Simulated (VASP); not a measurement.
## Bi8Cl8O7 (a cell with a defect): single point with PBEsol

Bi8Cl8O7 (a cell with a defect):

```xyz
23
Lattice="7.7979 0.0000 0.0000 0.0000 7.7979 0.0000 0.0000 0.0000 7.3870" Properties=species:S:1:pos:R:3 pbc="T T T"
Bi   -0.0037    1.7159    1.4202
Bi    1.8904   -0.0704    6.0609
Bi   -0.0603    5.6042    1.0796
Bi    2.1780    3.8924    5.9634
Bi    3.9543    1.9993    1.3223
Bi    5.8078    0.0690    6.1505
Bi    3.8228    5.8829    1.2347
Bi    6.0879    3.9516    6.3084
O     0.0302   -0.0548    0.0196
O     1.4177    2.4774    0.0018
O     1.9801    5.7926   -0.1081
O     3.7473    0.1427   -0.0011
O     5.8950    1.9092    0.1070
O     3.9467    3.8611   -0.0221
O     5.6847    6.0057   -0.0008
Cl   -0.0472    1.9207    4.7378
Cl    1.9633    0.0307    2.5716
Cl    0.0019    5.8624    4.8311
Cl    1.9721    3.9397    2.6508
Cl    3.8589    1.9270    4.8142
Cl    5.7112    0.0169    2.6006
Cl    3.8707    5.9772    4.7850
Cl    5.8255    3.8882    2.5542
```

```json
{
  "Program": "VASP 6.6.1",
  "Task": "single point",
  "Functional": "PBEsol",
  "Potentials or basis": "VASP PAW PBE potentials, release 64 (Bi_d, O, Cl)",
  "Cutoff": "520 eV",
  "k mesh": "2 × 2 × 2",
  "Occupations": "gaussian, width 0.1 eV",
  "Spin": "no spin polarisation",
  "Dipole correction": "no",
  "Further INCAR settings": "LREAL = Auto; ALGO = Fast; EDIFF = 1e-06; NBANDS = 126"
}
```

```
Pressure               : -0.3 GPa
Largest force          : 1.287 eV/Å
Band gap on the k mesh : 1.36 eV, indirect (least direct gap 1.65 eV)
```

Forces in eV/Å, atoms in the order of the input:
```
Bi  -0.032  0.007  0.054
Bi  -0.059  0.117  0.029
Bi  -0.035 -0.022  0.085
Bi  -0.010  0.042 -0.042
Bi  -0.088  0.075 -0.031
Bi  -0.041  0.059 -0.075
Bi  -0.058  0.024  0.072
Bi   0.011  0.027 -0.083
O   -0.072 -0.041  0.030
O    0.907 -0.913  0.005
O   -0.037  0.012  0.029
O   -0.012  0.003 -0.004
O   -0.015  0.041 -0.030
O    0.039  0.071 -0.028
O   -0.001 -0.001  0.001
Cl  -0.070  0.073  0.016
Cl  -0.058  0.061 -0.019
Cl  -0.048  0.100 -0.031
Cl  -0.077  0.069 -0.021
Cl  -0.058  0.053  0.015
Cl  -0.054  0.038  0.016
Cl  -0.030  0.056 -0.017
Cl  -0.101  0.048  0.028
```

Stress tensor (GPa, compression positive):
```
-0.64 -0.07 -0.11
-0.07 -0.63 -0.11
-0.11 -0.11  0.48
```

Levels at points of the mesh, in eV from the valence-band top:
```
           k point  band 106  band 107  band 108  band 109  band 110  band 111  band 112  band 113
(0.00, 0.00, 0.00)     -1.89     -1.86     -1.69     -0.28      1.59      1.60      1.89      2.26
(0.50, 0.00, 0.00)     -2.09     -1.98     -1.84      0.00      1.65      1.91      2.00      2.35
(0.00, 0.50, 0.00)     -2.09     -1.98     -1.84      0.00      1.65      1.91      2.00      2.35
(0.50, 0.50, 0.00)     -2.13     -1.96     -1.75     -0.15      1.94      2.08      2.12      2.23
(0.00, 0.00, 0.50)     -1.86     -1.83     -1.79     -0.46      1.36      1.38      1.59      2.14
(0.50, 0.00, 0.50)     -2.04     -1.98     -1.72     -0.29      1.41      1.50      1.95      2.15
(0.00, 0.50, 0.50)     -2.04     -1.98     -1.72     -0.29      1.41      1.50      1.95      2.16
(0.50, 0.50, 0.50)     -2.08     -2.05     -1.79     -0.49      1.49      1.59      1.60      2.22
```

Run time: 6.5 min on 1 thread of Intel(R) Xeon(R) 6975P-C (Granite Rapids), on a shared host, peak memory 0.61 GiB.

Caveat: the k mesh is coarse (spacing up to 0.43 Å⁻¹), so the values aren't converged; the PAW data sets were made with another functional, which shifts forces and pressure a little; spin-orbit coupling is left out, which as a rule narrows the gap of such compounds by several tenths of an eV.
